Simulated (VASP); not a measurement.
# ZrNbB4 (P6/mmm) in VASP: notebook

The runs below take ZrNbB4 through single point, with PBEsol.

All numbers are computed with VASP 6.6.1; they aren't measurements. Logs are shortened: lines on timing, memory, paths and dates and some standing lists are left out, and cuts for length are marked.

## (1) The cell of the first run

The structure is hexagonal, space group P6/mmm (No. 191). Conventional cell: a = 3.138 Å, b = 3.138 Å, c = 6.886 Å, α = 90.00°, β = 90.00°, γ = 120.00°. Zr (site symmetry 6/mmm) has 12 B at 2.53 Å and 6 Zr at 3.14 Å within 3.3 Å. Nb (site symmetry 6/mmm) has 12 B at 2.46 Å and 6 Nb at 3.14 Å within 3.3 Å. Within 2.6 Å of B (site symmetry 3m) lie 3 B at 1.81 Å and 3 Nb at 2.46 Å and 3 Zr at 2.53 Å.

## (2) Single point, PBEsol

INCAR reads:

```
PREC = Accurate
ENCUT = 500
EDIFF = 1E-6
ISMEAR = -1
SIGMA = 0.1
LREAL = F
LASPH = T
NELM = 120
ALGO = Normal
ISIF = 2
LWAVE = F
LCHARG = T
GGA = PS
LELF = T
LVHAR = T
NBANDS = 28
GGA_COMPAT = F
```

KPOINTS reads:

```
Automatic mesh
0
Gamma
  3 3 2
```

POSCAR reads:

```
ZrNbB4
1.0
    3.1384440000      0.0000000000      0.0000000000
   -1.5692220000      2.7179722324      0.0000000000
    0.0000000000      0.0000000000      6.8857280000
Zr Nb B
1 1 4
Direct
    0.0000000000      0.0000000000      0.5000000000
    0.0000000000      0.0000000000      0.0000000000
    0.3333333333      0.6666666667      0.7573860000
    0.3333333333      0.6666666667      0.2426140000
    0.6666666667      0.3333333333      0.2426140000
    0.6666666667      0.3333333333      0.7573860000
```

Potentials or basis: VASP PAW PBE potentials, release 64 (Zr_sv, Nb_sv, B).

On the command line:

```sh
$ cat potpaw_PBE.64/Zr_sv/POTCAR potpaw_PBE.64/Nb_sv/POTCAR potpaw_PBE.64/B/POTCAR > POTCAR
$ mpirun -np 1 vasp_std > vasp.out
```

OUTCAR:

```text
PREC = Accurate
   ENCUT = 500
   EDIFF = 1E-6
   ISMEAR = -1
   LREAL = F
   LASPH = T
   NELM = 120
   ISIF = 2
   GGA = PS

 ion  position               nearest neighbor table
   1  0.000  0.000  0.500-   3 2.53   4 2.53   5 2.53   6 2.53   5 2.53   6 2.53   3 2.53   4 2.53
                             5 2.53   6 2.53   3 2.53   4 2.53   2 3.44   2 3.44
   2  0.000  0.000  0.000-   3 2.46   4 2.46   5 2.46   6 2.46   5 2.46   6 2.46   3 2.46   4 2.46
                             5 2.46   6 2.46   3 2.46   4 2.46   1 3.44   1 3.44
   3  0.333  0.667  0.757-   6 1.81   6 1.81   6 1.81   2 2.46   2 2.46   2 2.46   1 2.53   1 2.53
                             1 2.53
   4  0.333  0.667  0.243-   5 1.81   5 1.81   5 1.81   2 2.46   2 2.46   2 2.46   1 2.53   1 2.53
                             1 2.53
   5  0.667  0.333  0.243-   4 1.81   4 1.81   4 1.81   2 2.46   2 2.46   2 2.46   1 2.53   1 2.53
                             1 2.53
   6  0.667  0.333  0.757-   3 1.81   3 1.81   3 1.81   2 2.46   2 2.46   2 2.46   1 2.53   1 2.53
                             1 2.53

  LATTYP: Found a hexagonal cell.
 ALAT       =     3.1384440000
 C/A-ratio  =     2.1939942213

  Lattice vectors:

 A1 = (   3.1384440000,   0.0000000000,   0.0000000000)
 A2 = (  -1.5692220000,   2.7179722324,   0.0000000000)
 A3 = (   0.0000000000,   0.0000000000,   6.8857280000)

Analysis of symmetry for initial positions (statically):
=====================================================================
 Subroutine PRICEL returns:
 Original cell was already a primitive cell.

 Routine SETGRP: Setting up the symmetry group for a
 hexagonal supercell.

 Subroutine GETGRP returns: Found 24 space group operations
 (whereof 24 operations were pure point group operations)
 out of a pool of 24 trial point group operations.

The static configuration has the point symmetry D_6h.

Analysis of symmetry for dynamics (positions and initial velocities):
=====================================================================
 Subroutine PRICEL returns:
 Original cell was already a primitive cell.

 Routine SETGRP: Setting up the symmetry group for a
 hexagonal supercell.

 Subroutine GETGRP returns: Found 24 space group operations
 (whereof 24 operations were pure point group operations)
 out of a pool of 24 trial point group operations.

The dynamic configuration has the point symmetry D_6h.

 Subroutine INISYM returns: Found 24 space group operations
 (whereof 24 operations are pure point group operations),
 and found     1 'primitive' translations

----------------------------------------------------------------------------------------

                                     Primitive cell

  volume of cell :      58.7367

  direct lattice vectors                    reciprocal lattice vectors
     3.138444000  0.000000000  0.000000000     0.318629232  0.183960673  0.000000000
    -1.569222000  2.717972232  0.000000000     0.000000000  0.367921345  0.000000000
     0.000000000  0.000000000  6.885728000     0.000000000  0.000000000  0.145227927

  length of vectors
     3.138444000  3.138444000  6.885728000     0.367921345  0.367921345  0.145227927

  position of ions in fractional coordinates (direct lattice)
     0.000000000  0.000000000  0.500000000
     0.000000000  0.000000000  0.000000000
     0.333333333  0.666666667  0.757386000
     0.333333333  0.666666667  0.242614000
     0.666666667  0.333333333  0.242614000
     0.666666667  0.333333333  0.757386000

  ion indices of the primitive-cell ions
   primitive index   ion index
                 1           1
                 2           2
                 3           3
                 4           4
                 5           5
                 6           6

----------------------------------------------------------------------------------------

 KPOINTS: Automatic mesh

Automatic generation of k-mesh.
 Grid dimensions read from file:
 generate k-points for:    3    3    2

 Generating k-lattice:

  Cartesian coordinates                     Fractional coordinates (reciprocal lattice)
     0.106209744  0.061320224  0.000000000     0.333333333  0.000000000  0.000000000
     0.000000000  0.122640448  0.000000000     0.000000000  0.333333333  0.000000000
     0.000000000  0.000000000  0.072613963     0.000000000  0.000000000  0.500000000

  Length of vectors
     0.122640448  0.122640448  0.072613963

  Shift w.r.t. Gamma in fractional coordinates (k-lattice)
     0.000000000  0.000000000  0.000000000

 Subroutine IBZKPT returns following result:
 ===========================================

 Found      6 irreducible k-points:

 Following reciprocal coordinates:
            Coordinates               Weight
  0.000000  0.000000  0.000000      1.000000
  0.333333  0.000000  0.000000      6.000000
  0.333333  0.333333  0.000000      2.000000
  0.000000  0.000000  0.500000      1.000000
  0.333333  0.000000  0.500000      6.000000
  0.333333  0.333333  0.500000      2.000000
   k-points           NKPTS =      6   k-points in BZ     NKDIM =      6   number of bands    NBANDS=     28
   number of dos      NEDOS =    301   number of ions     NIONS =      6
   total plane-waves  NPLWV =  28800
   dimension x,y,z NGX =    24 NGY =   24 NGZ =   50
   dimension x,y,z NGXF=    48 NGYF=   48 NGZF=  100
   ions per type =               1   1   4
   NGX,Y,Z   is equivalent  to a cutoff of  12.71, 12.71, 12.07 a.u.
   NGXF,Y,Z  is equivalent  to a cutoff of  25.43, 25.43, 24.14 a.u.
 SYSTEM =  unknown system
   PREC   = accura    normal or accurate (medium, high low for compatibility)
   ISTART =      0    job   : 0-new  1-cont  2-samecut
   ICHARG =      2    charge: 1-file 2-atom 10-const
   ISPIN  =      1    spin polarized calculation?
   LNONCOLLINEAR =      F non collinear calculations
   LSORBIT =      F    spin-orbit coupling
   LASPH  =      T    aspherical Exc in radial PAW
   ENCUT  =  500.0 eV  36.75 Ry    6.06 a.u.   5.72  5.72 12.55*2*pi/ulx,y,z
   NELM   =    120;   NELMIN=  2; NELMDL= -5     # of ELM steps
   EDIFF  = 0.1E-05   stopping-criterion for ELM
   LREAL  =      F    real-space projection
   EDIFFG = 0.1E-04   stopping-criterion for IOM
   NSW    =      0    number of steps for IOM
   IBRION =     -1    ionic relax: 0-MD 1-quasi-New 2-CG
   NFREE  =      0    steps in history (QN), initial steepest desc. (CG)
   ISIF   =      2    stress and relaxation
   ISYM   =      2    0-nonsym 1-usesym 2-fastsym
   POTIM  = 0.5000    time-step for ionic-motion
   TEBEG  =    0.0;   TEEND  =   0.0 temperature during run
   PSTRESS=    0.0 pullay stress
   NELECT =      37.0000    total number of electrons
   NUPDOWN=      -1.0000    fix difference up-down
   EMIN   =  10.00;   EMAX   =-10.00  energy-range for DOS
   EFERMI =   0.00;   METHOD = LEGACY
   ISMEAR =    -1;   SIGMA  =   0.10  broadening in eV -4-tet -1-fermi 0-gaus
   EFERMI_NEDOS =   21; number of points for ismear=-14 and -15
   IALGO  =     38    algorithm
   IMIX   =      4    mixing-type and parameters
     AMIX     =   0.40;   BMIX     =  1.00
     AMIX_MAG =   1.60;   BMIX_MAG =  1.00
  volume/ion in A,a.u.               =       9.79        66.06
  Fermi-wavevector in a.u.,A,eV,Ry     =   1.403370  2.651986 26.795974  1.969449
  Thomas-Fermi vector in A             =   2.526039
   LORBIT       =      0    0 simple, 1 ext, 2 COOP (PROOUT), +10 PAW based schemes
   GGA     = PS    functional components
   LHFCALC =     F    Hartree Fock is set to
   AEXX    =    0.0000 exact exchange contribution
   IVDW    =     0    specifies the selected vdW correction
   LEPSILON=     F    determine dielectric tensor
   LRPA    =     F    only Hartree local field effects (RPA)
 non-spin polarized calculation
  energy-cutoff  :      500.00
  volume of cell :       58.74
 maximum number of plane-waves:      1502
 NGX is ok and might be reduce to    24
   NGX = 11   NGY = 11   NGZ = 25

 number of electron      36.9999999 magnetization

 Free energy of the ion-electron system (eV)
  ---------------------------------------------------
  ext. energy  EPLUGINS =         0.00000000
  ---------------------------------------------------
  free energy    TOTEN  =       -53.59465690 eV

  energy without entropy =      -53.51848795  energy(sigma->0) =      -53.55657243

 E-fermi :  11.9780     XC(G=0): -12.8121

 val. band max:       11.1243208511   @ k =   0.0000   0.0000   0.0000
 cond. band min:      11.9853268121   @ k =   0.3333   0.0000   0.5000
 fundamental gap:      0.8610059610
 Fermi energy:        11.9779854917

 k-point     1 :       0.0000    0.0000    0.0000
  band No.  band energies     occupation
      1     -44.1058      2.00000
      2     -37.5129      2.00000
      3     -20.3640      2.00000
      4     -19.9401      2.00000
      5     -19.9401      2.00000
      6     -15.9622      2.00000
[... 20 lines left out ...]
     27      15.7910      0.00000
     28      16.1313      0.00000

 k-point     2 :       0.3333    0.0000    0.0000
  band No.  band energies     occupation
      1     -44.0483      2.00000
      2     -37.4146      2.00000
      3     -20.4352      2.00000
      4     -20.2617      2.00000
      5     -20.0534      2.00000
      6     -15.8967      2.00000
[... 20 lines left out ...]
     27      17.4710      0.00000
     28      18.1477      0.00000

 k-point     3 :       0.3333    0.3333    0.0000
  band No.  band energies     occupation
      1     -44.0193      2.00000
      2     -37.3647      2.00000
      3     -20.3960      2.00000
      4     -20.3960      2.00000
      5     -20.2099      2.00000
      6     -15.8328      2.00000
[... 20 lines left out ...]
     27      17.4590      0.00000
     28      19.3100      0.00000

 k-point     4 :       0.0000    0.0000    0.5000
  band No.  band energies     occupation
      1     -44.1058      2.00000
      2     -37.5130      2.00000
      3     -20.3598      2.00000
      4     -19.9402      2.00000
      5     -19.9402      2.00000
      6     -15.9736      2.00000
[... 20 lines left out ...]
     27      15.7905      0.00000
     28      16.2205      0.00000

 k-point     5 :       0.3333    0.0000    0.5000
  band No.  band energies     occupation
      1     -44.0483      2.00000
      2     -37.4147      2.00000
      3     -20.4351      2.00000
      4     -20.2584      2.00000
      5     -20.0533      2.00000
      6     -15.8969      2.00000
[... 20 lines left out ...]
     27      16.7395      0.00000
     28      16.9727      0.00000

 k-point     6 :       0.3333    0.3333    0.5000
  band No.  band energies     occupation
      1     -44.0193      2.00000
      2     -37.3647      2.00000
      3     -20.3959      2.00000
      4     -20.3959      2.00000
      5     -20.2070      2.00000
      6     -15.8331      2.00000
[... 20 lines left out ...]
     27      18.4759      0.00000
     28      18.4763      0.00000

------------------------ aborting loop because EDIFF is reached ----------------------------------------

  FORCE on cell =-STRESS in cart. coord.  units (eV):
  Direction    XX          YY          ZZ          XY          YZ          ZX
  --------------------------------------------------------------------------------------
  -------------------------------------------------------------------------------------
  Total       -1.3569583     -1.3569583     -2.7184217      0.0000000      0.0000000      0.0000000
  in kB      -37.0141536    -37.0141536    -74.1511929      0.0000000      0.0000000      0.0000000
  external PRESSURE =     -49.3931667 kB  Pullay stress =       0.0000000 kB

 VOLUME and BASIS-vectors are now :
 -----------------------------------------------------------------------------
  energy-cutoff  :      500.00
  volume of cell :       58.74
      direct lattice vectors                 reciprocal lattice vectors
     3.138444000  0.000000000  0.000000000     0.318629232  0.183960673  0.000000000
    -1.569222000  2.717972232  0.000000000     0.000000000  0.367921345  0.000000000
     0.000000000  0.000000000  6.885728000     0.000000000  0.000000000  0.145227927

 POSITION                                       TOTAL-FORCE (eV/Angst)
 -----------------------------------------------------------------------------------
      0.00000      0.00000      3.44286        -0.000000      0.000000     -0.000000
      0.00000      0.00000      0.00000        -0.000000      0.000000     -0.000000
     -0.00000      1.81198      5.21515        -0.000000      0.000000      0.200529
     -0.00000      1.81198      1.67057        -0.000000      0.000000     -0.200529
      1.56922      0.90599      1.67057         0.000000      0.000000     -0.200529
      1.56922      0.90599      5.21515         0.000000     -0.000000      0.200529
 -----------------------------------------------------------------------------------
    total drift:                               -0.000000      0.000000      0.000000

  FREE ENERGIE OF THE ION-ELECTRON SYSTEM (eV)
  ---------------------------------------------------
  free  energy   TOTEN  =       -53.5946569002 eV

  energy  without entropy=      -53.5184879543  energy(sigma->0) =      -53.55657243
```

Wall time 12 s (1 thread of AMD EPYC 7R13 (Zen 3), shared host); peak memory 0.14 GiB.

What came out:

* Free energy: -53.5947 eV
* Pressure: -4.9 GPa
* Largest force: 0.201 eV/Å
* Band gap on the k mesh: zero (an odd number of electrons rules out a gap without spin polarisation)

Forces in eV/Å, atoms in the order of the input:
```
Zr   0.000  0.000  0.000
Nb   0.000  0.000  0.000
B    0.000  0.000  0.201
B    0.000  0.000 -0.201
B    0.000  0.000 -0.201
B    0.000  0.000  0.201
```

Levels at points of the mesh, in eV from the Fermi level:
```csv
k point,band 15,band 16,band 17,band 18,band 19,band 20,band 21,band 22
"(0.00, 0.00, 0.00)",-3.39,-1.98,-1.98,-1.48,-1.48,-0.85,-0.85,0.49
"(0.00, 0.00, 0.50)",-3.05,-3.05,-1.43,-1.02,-1.00,-1.00,0.36,0.36
```

Caveat: the k points lie up to 0.77 Å⁻¹ apart, too coarse for converged energies and pressures of a metal; the PAW data sets were made with another functional, which shifts forces and pressure a little.

## (3) Single point, PBEsol

INCAR reads:

```
  ALGO = Normal
  EDIFF = 1E-6
  ENCUT = 500
  GGA = PS
  GGA_COMPAT = False
  ISIF = 2
  ISMEAR = -1
  LASPH = True
  LCHARG = True
  LELF = True
  LREAL = False
  LVHAR = True
  LWAVE = False
  NBANDS = 28
  NELM = 120
  PREC = Accurate
  SIGMA = 0.1
```

KPOINTS reads:

```
k-points
0
Gamma
  4 4 2
```

POSCAR is that of step 2.

Potentials or basis: VASP PAW PBE potentials, release 64 (Zr_sv, Nb_sv, B).

On the command line:

```sh
$ cat potpaw_PBE.64/Zr_sv/POTCAR potpaw_PBE.64/Nb_sv/POTCAR potpaw_PBE.64/B/POTCAR > POTCAR
$ mpirun -np 1 vasp_std > vasp.out
```

Run time: 15 s. Hardware: 1 thread of AMD EPYC 7R13 (Zen 3), shared host; peak memory 0.14 GiB.

Results (log left out):

| Item | Value |
| --- | --- |
| Free energy | -53.7111 eV |
| Pressure | -5.5 GPa |
| Largest force | 0.150 eV/Å |
| Band gap on the k mesh | zero (an odd number of electrons rules out a gap without spin polarisation) |

Forces on the atoms (eV/Å):
```
Zr   0.000  0.000  0.000
Nb   0.000  0.000  0.000
B    0.000  0.000  0.150
B    0.000  0.000 -0.150
B    0.000  0.000 -0.150
B    0.000  0.000  0.150
```

Stress tensor (GPa, compression positive):
```
-4.56  0.00  0.00
 0.00 -4.56  0.00
 0.00  0.00 -7.49
```

Levels at points of the mesh, in eV from the Fermi level:
```tsv
k point	band 14	band 15	band 16	band 17	band 18	band 19	band 20	band 21	band 22	band 23
(0.00, 0.00, 0.00)	-3.71	-3.04	-1.68	-1.68	-1.16	-1.16	-0.44	-0.44	0.86	2.22
(0.50, 0.00, 0.00)	-5.31	-4.82	-3.88	-3.75	-2.98	0.97	1.70	2.36	2.48	3.54
(0.00, 0.00, 0.50)	-3.46	-2.70	-2.70	-1.11	-0.70	-0.70	-0.62	0.74	0.74	1.38
(0.50, 0.00, 0.50)	-4.74	-4.45	-3.98	-3.68	-3.61	0.47	0.97	2.49	2.56	3.53
```

Caveat: the k points lie up to 0.58 Å⁻¹ apart, too coarse for converged energies and pressures of a metal; the PAW data sets were made with another functional, which shifts forces and pressure a little.

## (4) Single point, PBEsol

INCAR reads:

```
SYSTEM = ZrNbB4
ALGO     = Normal         ! electronic algorithm
EDIFF    = 1E-6           ! SCF threshold, eV
ENCUT    = 500            ! plane-wave cutoff, eV
GGA      = PS             ! functional
GGA_COMPAT= .False.      
ISIF     = 2              ! what is computed and relaxed
ISMEAR   = -1             ! smearing method
LASPH    = .True.         ! aspherical terms in the spheres
LCHARG   = .False.        ! write CHGCAR
LREAL    = .False.        ! projectors in reciprocal space
LWAVE    = .False.        ! write WAVECAR
NBANDS   = 28             ! bands
NELM     = 120            ! most SCF steps
PREC     = Accurate       ! precision mode
SIGMA    = 0.1            ! smearing width, eV
```

KPOINTS reads:

```
k-points
0
Gamma
  5 5 2
  0 0 0
```

POSCAR is that of step 3.

On the command line:

```sh
$ cat potpaw_PBE.64/Zr_sv/POTCAR potpaw_PBE.64/Nb_sv/POTCAR potpaw_PBE.64/B/POTCAR > POTCAR
$ mpirun -np 1 vasp_std > vasp.out
```

It took 18 s on 1 thread of AMD EPYC 7R13 (Zen 3), shared host; peak memory 0.14 GiB.

Results (log left out):

* Free energy: -53.8816 eV
* Pressure: -6.2 GPa
* Largest force: 0.161 eV/Å
* Band gap on the k mesh: zero (an odd number of electrons rules out a gap without spin polarisation)

Forces in eV/Å, atoms in the order of the input:
```
Zr   0.000  0.000  0.000
Nb   0.000  0.000  0.000
B    0.000  0.000  0.161
B    0.000  0.000 -0.161
B    0.000  0.000 -0.161
B    0.000  0.000  0.161
```

Stress tensor (GPa, compression positive):
```
-6.28  0.00  0.00
 0.00 -6.28  0.00
 0.00  0.00 -6.06
```

Levels at points of the mesh, in eV from the Fermi level:
```
           k point  band 15  band 16  band 17  band 18  band 19  band 20  band 21  band 22
(0.00, 0.00, 0.00)    -2.91    -1.57    -1.57    -1.03    -1.03    -0.32    -0.32     0.98
(0.00, 0.00, 0.50)    -2.60    -2.60    -0.98    -0.56    -0.56    -0.51     0.85     0.85
```

Caveat: the k points lie up to 0.46 Å⁻¹ apart, too coarse for converged energies and pressures of a metal; the PAW data sets were made with another functional, which shifts forces and pressure a little.

## (5) The runs side by side

```csv
k mesh,gap on the mesh (eV),pressure (GPa),largest force (eV/Å)
3 × 3 × 2,none,-4.9,0.20
4 × 4 × 2,none,-5.5,0.15
5 × 5 × 2,none,-6.2,0.16
```

Alike in all rows: task single point; level PBEsol; potentials or basis VASP PAW PBE potentials, release 64 (Zr_sv, Nb_sv, B); no spin polarisation; cell as given; cutoff (eV) 500; smearing fermi-dirac 0.1 eV.

Caveats: all runs use coarse meshes; the PAW data sets were made with another functional, which shifts forces and pressure a little.

Total energies depend on the potentials used, so only differences within one code and one set of settings carry meaning.
